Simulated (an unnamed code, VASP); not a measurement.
# Cross-check of Br (solid Br2 (Cmce)) between VASP and the unnamed code

Aim: how closely do two programs agree when they are given the same cell, functional and k mesh? The cell is taken from a series of runs on this material, whose earlier steps may have relaxed, scaled, displaced or heated it; both programs get it as it stands.

Method: plane waves, with VASP 6.6.1 beside it; r2SCANh with an exact-exchange share of 0.1, in the unnamed code.

### 1. The starting structure

Symmetry: Cmce, No. 64, orthorhombic system. Conventional cell: a = 7.118 Å, b = 4.250 Å, c = 8.762 Å, α = 90.00°, β = 90.00°, γ = 90.00°. Nearest to Br lie 1 Br at 2.35 Å.

As a file:

```cif
data_structure
_symmetry_space_group_name_H-M 'P 1'
_symmetry_Int_Tables_number 1
_cell_length_a 4.1453
_cell_length_b 4.1453
_cell_length_c 8.7621
_cell_angle_alpha 90.000
_cell_angle_beta 90.000
_cell_angle_gamma 61.683
_cell_volume 132.55
loop_
_atom_site_label
_atom_site_type_symbol
_atom_site_fract_x
_atom_site_fract_y
_atom_site_fract_z
_atom_site_occupancy
Br1 Br 0.86036 0.13964 0.11585 1
Br2 Br 0.63964 0.36036 0.61585 1
Br3 Br 0.13964 0.86036 0.88415 1
Br4 Br 0.36036 0.63964 0.38415 1
```

### 2. VASP: single point, r2SCANh with an exact-exchange share of 0.1

With cell and atoms fixed, the geometry can't cause a difference; cores, projectors, grids and the points listed under the comparison can.

Lines of VASP's logs that name or quote its potential files are left out.

The run reads the wave functions of an earlier VASP run, which isn't shown here.

INCAR reads:

```
SYSTEM = Br
PREC = Accurate
ENCUT = 400
EDIFF = 1E-06
NELM = 100
ISMEAR = -1
SIGMA = 0.01
LREAL = .FALSE.
ALGO = Normal
LHFCALC = .TRUE.
AEXX = 0.1
METAGGA = R2SCAN
LASPH = .TRUE.
NBANDS = 20
PRECFOCK = Fast
LORBIT = 11
LWAVE = .FALSE.
LCHARG = .FALSE.
KPAR = 4
NCORE = 2
ISIF = 2
```

POSCAR reads:

```
Br
1.0
    3.5591087578     -2.1251338198      0.0000000000
    3.5591087578      2.1251338198      0.0000000000
    0.0000000000      0.0000000000      8.7621330122
Br
4
Direct
    0.8603641178      0.1396358822      0.1158474818
    0.6396358822      0.3603641178      0.6158474818
    0.1396358822      0.8603641178      0.8841525182
    0.3603641178      0.6396358822      0.3841525182
```

KPOINTS reads:

```
Automatic mesh
0
Gamma
5 5 2
0 0 0
```

PAW data sets: Br (PBE family, release 64).

The run is started by

```bash
$ mpirun -np 8 vasp_std
```

Numbers of over 12 decimals in the logs are rounded to 6 here.

The program printed:

```text
[banner, memory and clock lines left out]
running    8 mpi-ranks, on    1 nodes
 distrk:  each k-point on    2 cores,    4 groups
 distr:  one band on    2 cores,    1 groups

 POSCAR found type information on POSCAR Br
 POSCAR found :  1 types and       4 ions
|                                                                             |
|               ----> ADVICE to this user running VASP <----                  |
|                                                                             |
|     You enforced a specific xc type in the INCAR file but a different       |
|     [... a line on the potential file left out ...]
|     I HOPE YOU KNOW WHAT YOU ARE DOING!                                     |
|                                                                             |

 LDA part: xc-table for (None), standard interpolation
 found WAVECAR, reading the header
 POSCAR, INCAR and KPOINTS ok, starting setup
 FFT: planning ... GRIDC
 FFT: planning ... GRID_SOFT
 FFT: planning ... GRID
 reading WAVECAR
 the WAVECAR file was read successfully
 initial charge from wavefunction
 entering main loop
       N       E                     dE             d eps       ncg     rms          rms(c)
DAV:   1    -0.500815060812E+02   -0.50082E+02   -0.76565E-01   720   0.589E+00    0.120E+00
DAV:   2    -0.500887375446E+02   -0.72315E-02   -0.22886E-02   768   0.846E-01    0.935E-01
DAV:   3    -0.500879400913E+02    0.79745E-03   -0.89639E-04   824   0.198E-01    0.537E-01
DAV:   4    -0.500876688674E+02    0.27122E-03   -0.34891E-04   876   0.119E-01    0.314E-01
DAV:   5    -0.500876082955E+02    0.60572E-04   -0.10321E-04   844   0.650E-02    0.185E-01
DAV:   6    -0.500875983744E+02    0.99211E-05   -0.30131E-05   836   0.361E-02    0.108E-01
DAV:   7    -0.500875989220E+02   -0.54763E-06   -0.97124E-06   840   0.214E-02
   1 F= -.50087599E+02 E0= -.50087599E+02  d E =-.129119E-13
```

Parts of OUTCAR (step 2):

```text
ion  position               nearest neighbor table
   1  0.860  0.140  0.116-   3 2.35
   2  0.640  0.360  0.616-   4 2.35
   3  0.140  0.860  0.884-   1 2.35
   4  0.360  0.640  0.384-   2 2.35

  LATTYP: Found a base centered orthorhombic cell.
 ALAT       =     4.2502676396
 B/A-ratio  =     1.6747692426
 C/A-ratio  =     2.0615485318

 Subroutine GETGRP returns: Found  8 space group operations
 (whereof  4 operations were pure point group operations)

The static configuration has the point symmetry C_2h.
 The point group associated with its full space group is D_2h.

 Found     18 irreducible k-points:

   k-points           NKPTS =     18   k-points in BZ     NKDIM =     50   number of bands    NBANDS=     20

   dimension x,y,z NGX =    28 NGY =   28 NGZ =   60
   dimension x,y,z NGXF=    56 NGYF=   56 NGZF=  120

   ENCUT  =  400.0 eV  29.40 Ry    5.42 a.u.   6.76  6.76 14.29*2*pi/ulx,y,z

   NELECT =      28.0000    total number of electrons

 k-points in reciprocal lattice and weights: Automatic mesh
   0.00000000  0.00000000  0.00000000       0.020
   0.20000000 -0.00000000  0.00000000       0.080
   0.40000000  0.00000000  0.00000000       0.080
   0.20000000  0.20000000  0.00000000       0.040
   0.40000000  0.20000000  0.00000000       0.080
  -0.40000000  0.20000000  0.00000000       0.080
  -0.20000000  0.20000000  0.00000000       0.040
   0.40000000  0.40000000  0.00000000       0.040
  -0.40000000  0.40000000  0.00000000       0.040
[...]
0.40000000  0.40000000  0.50000000       0.040
  -0.40000000  0.40000000  0.50000000       0.040

  exchange ACFDT corr.  =         0.00000000  see jH, gK, PRB 81, 115126

 average (electrostatic) potential at core
       1 -68.3607       2 -68.3607       3 -68.3607       4 -68.3607

 E-fermi :  -0.6605

 k-point     1 :       0.0000    0.0000    0.0000
  band No.  band energies     occupation
    ...
     10      -2.6487      2.00000
     11      -2.1511      2.00000
     12      -1.3726      2.00000
     13      -1.3088      2.00000
     14      -0.9355      2.00000
     15       1.4652      0.00000
     16       2.5416      0.00000
     17       6.1639      0.00000
     18       6.8703      0.00000
     19       7.4427      0.00000
    ...

 k-point     2 :       0.2000   -0.0000    0.0000
  band No.  band energies     occupation
    ...
     10      -2.8673      2.00000
     11      -1.7554      2.00000
     12      -1.4696      2.00000
     13      -1.2258      2.00000
     14      -1.1610      2.00000
     15       1.6059      0.00000
     16       2.4178      0.00000
     17       7.0083      0.00000
     18       7.5806      0.00000
     19       8.3389      0.00000
    ...

 k-point     3 :       0.4000    0.0000    0.0000
  band No.  band energies     occupation
    ...
     10      -3.0968      2.00000
     11      -2.0153      2.00000
     12      -1.9927      2.00000
     13      -1.4570      2.00000
     14      -1.4305      2.00000
     15       2.2725      0.00000
     16       2.4885      0.00000
     17       7.2807      0.00000
     18       7.3381      0.00000
     19       9.0811      0.00000
    ...

  Total       -0.0872236     -0.2039161     -0.7755098      0.0000000      0.0000000      0.0000000
  in kB       -1.0543318     -2.4648737     -9.3741192      0.0000000      0.0000000      0.0000000
  external PRESSURE =      -4.2977749 kB  Pullay stress =       0.0000000 kB

  energy-cutoff  :      400.00
  volume of cell :      132.55
      direct lattice vectors                 reciprocal lattice vectors
     3.559108758 -2.125133820  0.000000000     0.140484608 -0.235279301  0.000000000
     3.559108758  2.125133820  0.000000000     0.140484608  0.235279301  0.000000000
     0.000000000  0.000000000  8.762133012     0.000000000  0.000000000  0.114127462

 POSITION                                       TOTAL-FORCE (eV/Angst)
 -----------------------------------------------------------------------------------
      3.55911     -1.53164      1.01507         0.000000     -0.132417     -0.250268
      3.55911     -0.59349      5.39614         0.000000      0.132417     -0.250268
      3.55911      1.53164      7.74706         0.000000      0.132417      0.250268
      3.55911      0.59349      3.36600         0.000000     -0.132417      0.250268
 -----------------------------------------------------------------------------------
    total drift:                                0.000000      0.000000     -0.000000

  FREE ENERGIE OF THE ION-ELECTRON SYSTEM (eV)
  ---------------------------------------------------
  free  energy   TOTEN  =       -50.0875989220 eV

  energy  without entropy=      -50.0875989220  energy(sigma->0) =      -50.08759892

 total charge
# of ion       s       p       d       tot
------------------------------------------
    1        1.635   3.110   0.035   4.781
    2        1.635   3.110   0.035   4.781
    3        1.635   3.110   0.035   4.781
    4        1.635   3.110   0.035   4.781
--------------------------------------------------
tot          6.541  12.441   0.141  19.123

[... 3 further parts left out ...]
```

The k-mesh is coarse for unscreened exact exchange, which converges slowly with it.

### 3. The unnamed code: single point, r2SCANh with an exact-exchange share of 0.1

The unnamed code runs on its default PAW (the set named soft_2) files.

The same cell, functional, mesh and smearing now go to the unnamed code.

input.yaml reads:

```yaml
crystal:
  lattice:
    - [3.5591087578, -2.1251338198, 0.0]
    - [3.5591087578, 2.1251338198, 0.0]
    - [0.0, 0.0, 8.7621330122]
  atoms:
    - { symbol: Br, position: [0.8603641178, 0.1396358822, 0.1158474818] }
    - { symbol: Br, position: [0.6396358822, 0.3603641178, 0.6158474818] }
    - { symbol: Br, position: [0.1396358822, 0.8603641178, 0.8841525182] }
    - { symbol: Br, position: [0.3603641178, 0.6396358822, 0.3841525182] }
basis:
  ecutwfc: 500
  xc_grid: 2
hamiltonian:
  xc: r2scanh
kpoints:
  mp_grid: { grid: [5, 5, 2] }
scf:
  occupations: { method: fermi_dirac, width: 0.01 }
  max_iter: 150
output:
  forces: true
  stress: true
checkpoint:
  write: "../Br.r2scanh.run"
  compress: false
  write_wavefunctions: false
  write_every: 100000
```

The run is started by

```bash
$ dft run input.yaml --threads 8 --pin off --max-ram 13189MiB --backend cpu --events-out ev --progress --plain --runs-dir out
```

The program printed:

```text
Warning: output.stress: scf.convergence.dr2_threshold = 1e-7 eV (the SCF's general default) is looser than the 4e-10 eV advised for a printed stress (1e-10 eV for each atom of the cell: 4). What an SCF threshold leaves in a stress goes as its square root, and in the free energy as the threshold itself, and one threshold admits the most on a small cell: [figures from the program's tests cut] Set scf.convergence.dr2_threshold to 4e-10 eV or tighter. The threshold is an SCF's pass mark: one that does not reach it within its budget of iterations ends unconverged, or closes short of it on a stop that the run arms, and scf.convergence.dr2_threshold's page says what that costs each kind of run
Warning: output.stress: scf.exx.energy_threshold = 1e-6 eV is looser than the 4e-8 eV advised for a stress under a hybrid functional (1e-8 eV for each atom of the cell: 4). Every SCF of the exchange loop can meet its threshold on dr2 while the loop round them stops early: no threshold on dr2 bounds what that leaves in the stress. Set scf.exx.energy_threshold to 4e-8 eV or tighter. The threshold is the loop's pass mark: a loop that does not reach it within its budget of cycles ends unconverged, and scf.exx.energy_threshold's page has the law
Engine: dft, x86_64-unknown-linux-gnu
Pseudopotentials: kind: paw
Pseudopotential: Br, paw, valence charge 7, recommended cutoff 500 eV (meta_gga), Br.paw
Functional definition: r2SCANh
  parameter a = 0.1
  parameter k0 = 0.174
  parameter k1 = 0.065
  parameter a1 = 4.9479
  exchange = (1 - a)*r2scan_x(k0 = k0, k1 = k1, a1 = a1) + a*exact_x
  correlation = r2scan_c
Crystal: 4 atoms, lattice volume = 132.546 Å³
Basis set: ecut = 500 eV, 3373 PW (Γ), exchange–correlation on 64×64×128 points (8 copies of the dense FFT grid, shifted against one another)
Bands: 18, of which v1, the nominal top of the filled ones, is band 14 counted from 1 (13 counted from 0)
Symmetry: 8 space group operations
Space group: Cmce (ITA 64), of the structure as read, at distance tolerance 5.1e-5 Å
k-points: 18 of 50
Non-local potential: Br, projectors of the file, l = 0: 2, l = 1: 2, l = 2: 2
PAW form: soft (Blöchl's): semilocal exchange-correlation on the pseudo side does not see the compensation charge
PAW frozen core: Br, regenerated for the run's functional, and the local potential with it (the file was generated under x = pbe(κ = 0.804, μ = 0.219515), c = pbe(β = 0.066725))
PAW one-centre angular grid: Br, 302 points (default); XC on 160 Gauss nodes
Initial density: superposition of atomic densities (neutral atoms: chi_scale 0, normalization atom), corrected by the library's trained network
Initial wavefunctions: pseudopotential atomic-orbital guess
Functional: x = r2scan, c = r2scan; τ floored in thin density (d = 2e-4 eV/Å³), warm-up for x = 0.9 r2scan + 0.1 exact, c = r2scan; τ floored in thin density (d = 2e-4 eV/Å³)
SCF iter   1: F=—  HF=-11171.418554 eV  |F-HF|=—  |Δ(HF+E_count)|=         —  Δρ=2.76e-3  dr2=6.69e-3  dr2_τ=3.10e-2  ethr=1.77e-3  ⟨swp⟩=12.4  Hψ=1555  notcnv=0
preconditioner: auto → none  [insulator: Δε(μ)=1.681 eV  Ē_g=11.028 eV  σ=0.010 eV  W_gap=1.00  n_scr=22 (ndim 8)  ℏωp=17.1 eV  f_vac=0.000  D(μ)=0.00/eV (n_scr^D=0)]
SCF iter   2: F=—  HF=-11171.430748 eV  |F-HF|=—  |Δ(HF+E_count)|=   1.22e-2  Δρ=1.27e-3  dr2=1.22e-3  dr2_τ=4.19e-5  ethr=2.39e-5  ⟨swp⟩=4.3  Hψ=992  notcnv=0  defer=28
iter 3 solved again at ethr=1.97e-7 eV; its pass at ethr=4.35e-6 eV (dr2=5.51e-5 eV) is discarded
SCF iter   3: F=-11171.431051 eV  HF=-11171.431072 eV  |F-HF|=2.11e-5  |Δ(HF+E_count)|=   3.25e-4  Δρ=1.66e-4  dr2=6.29e-5  dr2_τ=2.93e-6  ethr=1.97e-7  ⟨swp⟩=3.4  Hψ=1477  notcnv=0  defer=11
SCF 1 stopped early in 3 iterations: F = -11171.431051 eV  dr2 = 6.29e-5
  greatest PAW one-centre occupation: 0.923 electrons in one spin orbital (limit 2), on the Br atom at site 3 (counted from 0), in its partial waves of l = 0
Initial density: handed on by an earlier stage of this run
Initial wavefunctions: those handed on with the density
Functional: x = 0.9 r2scan + 0.1 exact, c = r2scan; τ floored in thin density (d = 2e-4 eV/Å³)
Frozen-core exchange: fock
SCF iter   1: F=—  HF=-11170.422852 eV  |F-HF|=—  |Δ(HF+E_count)|=         —  Δρ=1.72e-3  dr2=2.48e-3  dr2_τ=1.55e-3  ethr=2.25e-6  ⟨swp⟩=7.4  Hψ=1461  notcnv=0
preconditioner: auto → none  [insulator: Δε(μ)=2.398 eV  Ē_g=11.849 eV  σ=0.010 eV  W_gap=1.00  n_scr=22 (ndim 8)  ℏωp=17.1 eV  f_vac=0.000  D(μ)=0.00/eV (n_scr^D=0)]
SCF iter   2: F=—  HF=-11170.422270 eV  |F-HF|=—  |Δ(HF+E_count)|=   5.82e-4  Δρ=4.86e-4  dr2=2.98e-4  dr2_τ=3.78e-5  ethr=2.25e-6  ⟨swp⟩=3.0  Hψ=901  notcnv=0
SCF iter   3: F=—  HF=-11170.423774 eV  |F-HF|=—  |Δ(HF+E_count)|=   1.50e-3  Δρ=2.43e-4  dr2=6.71e-5  dr2_τ=2.27e-6  ethr=4.61e-7  ⟨swp⟩=3.2  Hψ=908  notcnv=0  defer=1
SCF iter   4: F=—  HF=-11170.423759 eV  |F-HF|=—  |Δ(HF+E_count)|=   1.52e-5  Δρ=4.98e-5  dr2=8.32e-6  dr2_τ=2.57e-7  ethr=2.17e-7  ⟨swp⟩=3.1  Hψ=761  notcnv=0  defer=1
SCF iter   5: F=—  HF=-11170.423778 eV  |F-HF|=—  |Δ(HF+E_count)|=   1.91e-5  Δρ=2.98e-5  dr2=7.87e-7  dr2_τ=2.53e-8  ethr=2.03e-8  ⟨swp⟩=3.1  Hψ=754  notcnv=0  defer=1
SCF iter   6: F=-11170.423778 eV  HF=-11170.423778 eV  |F-HF|=2.73e-8  |Δ(HF+E_count)|=   5.98e-8  Δρ=8.08e-6  dr2=2.07e-7  dr2_τ=4.11e-9  ethr=2.19e-9  ⟨swp⟩=2.2  Hψ=638  notcnv=0  defer=3
SCF 2 stopped early in 6 iterations: F = -11170.423778 eV  dr2 = 2.07e-7
  Residual-converged pass: ⟨swp⟩=4.0  Hψ=998  notcnv=0  max |occ|·‖R‖ = 6.7e-6 eV (tolerance 6.7e-6 eV)  dr2=2.05e-7  dr2_τ=3.94e-9  dr2_onsite=6.47e-9  max |Δocc| = 0.0e0
  greatest PAW one-centre occupation: 0.924 electrons in one spin orbital (limit 2), on the Br atom at site 3 (counted from 0), in its partial waves of l = 0
hybrid outer 1: dexx = +1.688e-3 eV, tail = 1.18e-6 eV
Frozen-core exchange: fock
SCF iter   1: F=—  HF=-11170.423856 eV  |F-HF|=—  |Δ(HF+E_count)|=         —  Δρ=8.73e-6  dr2=5.27e-8  dr2_τ=6.95e-8  ethr=2.11e-8  ⟨swp⟩=6.6  Hψ=1030  notcnv=0
preconditioner: auto → none  [insulator: Δε(μ)=2.405 eV  Ē_g=11.853 eV  σ=0.010 eV  W_gap=1.00  n_scr=22 (ndim 8)  ℏωp=17.1 eV  f_vac=0.000  D(μ)=0.00/eV (n_scr^D=0)]
SCF iter   2: F=—  HF=-11170.423856 eV  |F-HF|=—  |Δ(HF+E_count)|=   4.04e-9  Δρ=2.69e-6  dr2=3.73e-9  dr2_τ=6.12e-10  ethr=1.55e-10  ⟨swp⟩=3.4  Hψ=797  notcnv=0
SCF iter   3: F=-11170.423856 eV  HF=-11170.423856 eV  |F-HF|=1.35e-10  |Δ(HF+E_count)|=   7.52e-9  Δρ=8.26e-7  dr2=6.40e-10  dr2_τ=5.72e-11  ethr=1.05e-11  ⟨swp⟩=3.7  Hψ=872  notcnv=0  defer=10
SCF 3 converged in 3 iterations: F = -11170.423856 eV  dr2 = 6.40e-10
  Residual-converged pass: ⟨swp⟩=3.8  Hψ=800  notcnv=0  max |occ|·‖R‖ = 6.2e-7 eV (tolerance 6.3e-7 eV)  dr2=6.45e-10  dr2_τ=6.03e-11  dr2_onsite=3.03e-11  max |Δocc| = 0.0e0
hybrid outer 2: dexx = +1.435e-8 eV, tail = 1.55e-9 eV, Δε = 1.07e-4 eV (about 3.38e-6 eV left of the loop's levels), ΔF = 2.47e-4 eV/Å (tail 9.75e-5)
hybrid SCF converged: 2 outer / 9 inner (+3 warm-up), last move |dexx| = 1.44e-8 eV, tail = 1.55e-9 eV
Stability not checked: this state was not tested for a lower state beside it, because the functional holds exact exchange (a hybrid, or Hartree-Fock), whose exchange loop this test does not read (fock_operator; see scf.lower_state_search)
Free energy (F): -11170.423856 eV
Frozen-core exchange: fock
Harris-Foulkes:  -11170.423856 eV  (|F-HF|=1.35e-10)
Internal energy: -11170.423856 eV  (E = F + TS)
E sigma→0 (E₀):  -11170.423856 eV
Fermi energy:    2.223898 eV
--- Per-component energies (eV) ---
  E_band       = -137.719888
  E_kinetic    = 526.720070
  E_local      = -923.092185  (includes V_loc(G=0)·N_el)
  E_nonlocal   = 279.536497
  E_hartree    = 232.738947
  E_xc         = -903.459131
  E_vxc        = -406.245997  (∫ρ·V_xc dr)
  E_exx        = -25.228808  (= α·E_x^exact, valence–valence)
  E_paw        = -9148.305036  (= ΣΔE_a)
  E_vpaw       = -49.298118  (= ΣTr[D̂ρ^β])
  E_aug_tail   = -0.000000  (compensation charges beyond the density's cutoff)
  E_vtau       = 19.639942  (kinetic-family band-sum trace: ∫τ·v_τ [+ j·A + Jᵃ·Aᵃ] dr)
  E_ewald      = -1208.233869
  E_core_change = -1.100342  (= ΣΔE_core)
  E_smearing   = -0.000000  (= −TS)
  E_closure    = -0.000000  (closes the sum)
  Σ components = -11170.423856   (vs F -11170.423856, Δ=-1.82e-12)
--- Forces (eV/Å), atoms counted from 1 ---
  atom   1  Br     0.00000000    -0.13252902    -0.25325942
  atom   2  Br     0.00000000     0.13252902    -0.25325942
  atom   3  Br     0.00000000     0.13252902     0.25325942
  atom   4  Br     0.00000000    -0.13252902     0.25325942
  max |Σ_I F_I| component: 5.55e-17 eV/Å
--- Stress (GPa, compression-positive) ---
       -0.018655       0.000000      -0.000000
        0.000000      -0.122089      -0.000000
       -0.000000      -0.000000      -0.792495
  P = ⅓ Tr σ = -0.3111 GPa (-3.111 kbar)
--- Band table (eV; the first three rows and the last of 18) ---
  k-point 0: bands = [... 10 lower, -0.1937, 0.5865, 0.6477, 1.0221, 3.4275, 4.5061]
  k-point 1: bands = [... 10 lower, 0.0034, 0.0034, 0.8532, 0.8532, 3.8457, 3.8457]
  k-point 2: bands = [... 10 lower, 0.2036, 0.4867, 0.7347, 0.7957, 3.5680, 4.3811]
  k-point 17: bands = [... 10 lower, 0.1602, 0.1602, 0.2279, 0.2279, 3.9887, 3.9887]
  guard bands above this table: 2 of the run's 18 bands. The solve was not asked for them (output.publish_guard_bands: true or output.eigenvalues: true publishes all)
```

Elapsed: 14 s, on 8 threads of Intel Xeon 6975P-C (Granite Rapids), shared host.

In the SCF lines HF is the Harris–Foulkes energy and dr2 the Hartree energy of the density residual, in eV; the loop may stop once dr2 is under the threshold and the program's other checks hold. Hψ counts applications of the Hamiltonian.

The run ends at a pressure of -0.31 GPa, with forces up to 0.29 eV/Å.

### 4. Comparison

Known differences besides the potentials themselves: exact exchange at q = 0 is treated differently, which shows on coarse meshes; VASP keeps PBE cores, the unnamed code makes them for the functional; the cutoff is 500 eV in the unnamed code and 400 eV in VASP; VASP takes a coarser grid for exact exchange (PRECFOCK = Fast). Total energies have different zeros and are not compared.

Both answers:

| quantity | unnamed code | VASP | difference |
| --- | --- | --- | --- |
| pressure (GPa) | -0.31 | -0.43 | +0.12 |
| gap on the k mesh (eV) | 2.405 | 2.401 | +0.005 |

Forces (eV/Å; atoms numbered as in POSCAR):

```
atom        unnamed x, y, z           VASP x, y, z
 Br1  0.000, -0.133, -0.253  0.000, -0.132, -0.250
 Br2   0.000, 0.133, -0.253   0.000, 0.132, -0.250
 Br3    0.000, 0.133, 0.253    0.000, 0.132, 0.250
 Br4   0.000, -0.133, 0.253   0.000, -0.132, 0.250
```

The forces differ by 1.7 meV/Å r.m.s., which is 1.1 % of the r.m.s. force of 0.163 eV/Å (both taken over all components). A gap on the mesh is an upper bound, since the band edges may lie between its points.

### 5. Results

| Quantity | Value |
| --- | --- |
| r.m.s. force difference (single point, r2SCANh with an exact-exchange share of 0.1) | 1.7 meV/Å |

The r.m.s. force difference is 1.7 meV/Å (single point, r2SCANh with an exact-exchange share of 0.1), within the 12 meV/Å picked in this series as the mark of a large difference. How closely two codes agree says nothing of how well the functional describes the real material.

[Lines on the potential files, build, host, timing and source positions are cut from VASP's logs without a mark.]

[Logs are printed without paths, hosts, clocks, repeated set-up lines and the standing remarks that a program may print on its own settings, such as how far it seeks lower states.]

[Hosts, paths, dates, database ids (printed as entryN), source tags and the programs' standing remarks are cut or masked in the printed files.]

[VASP runs that did not converge can be left out without a line of their own.]
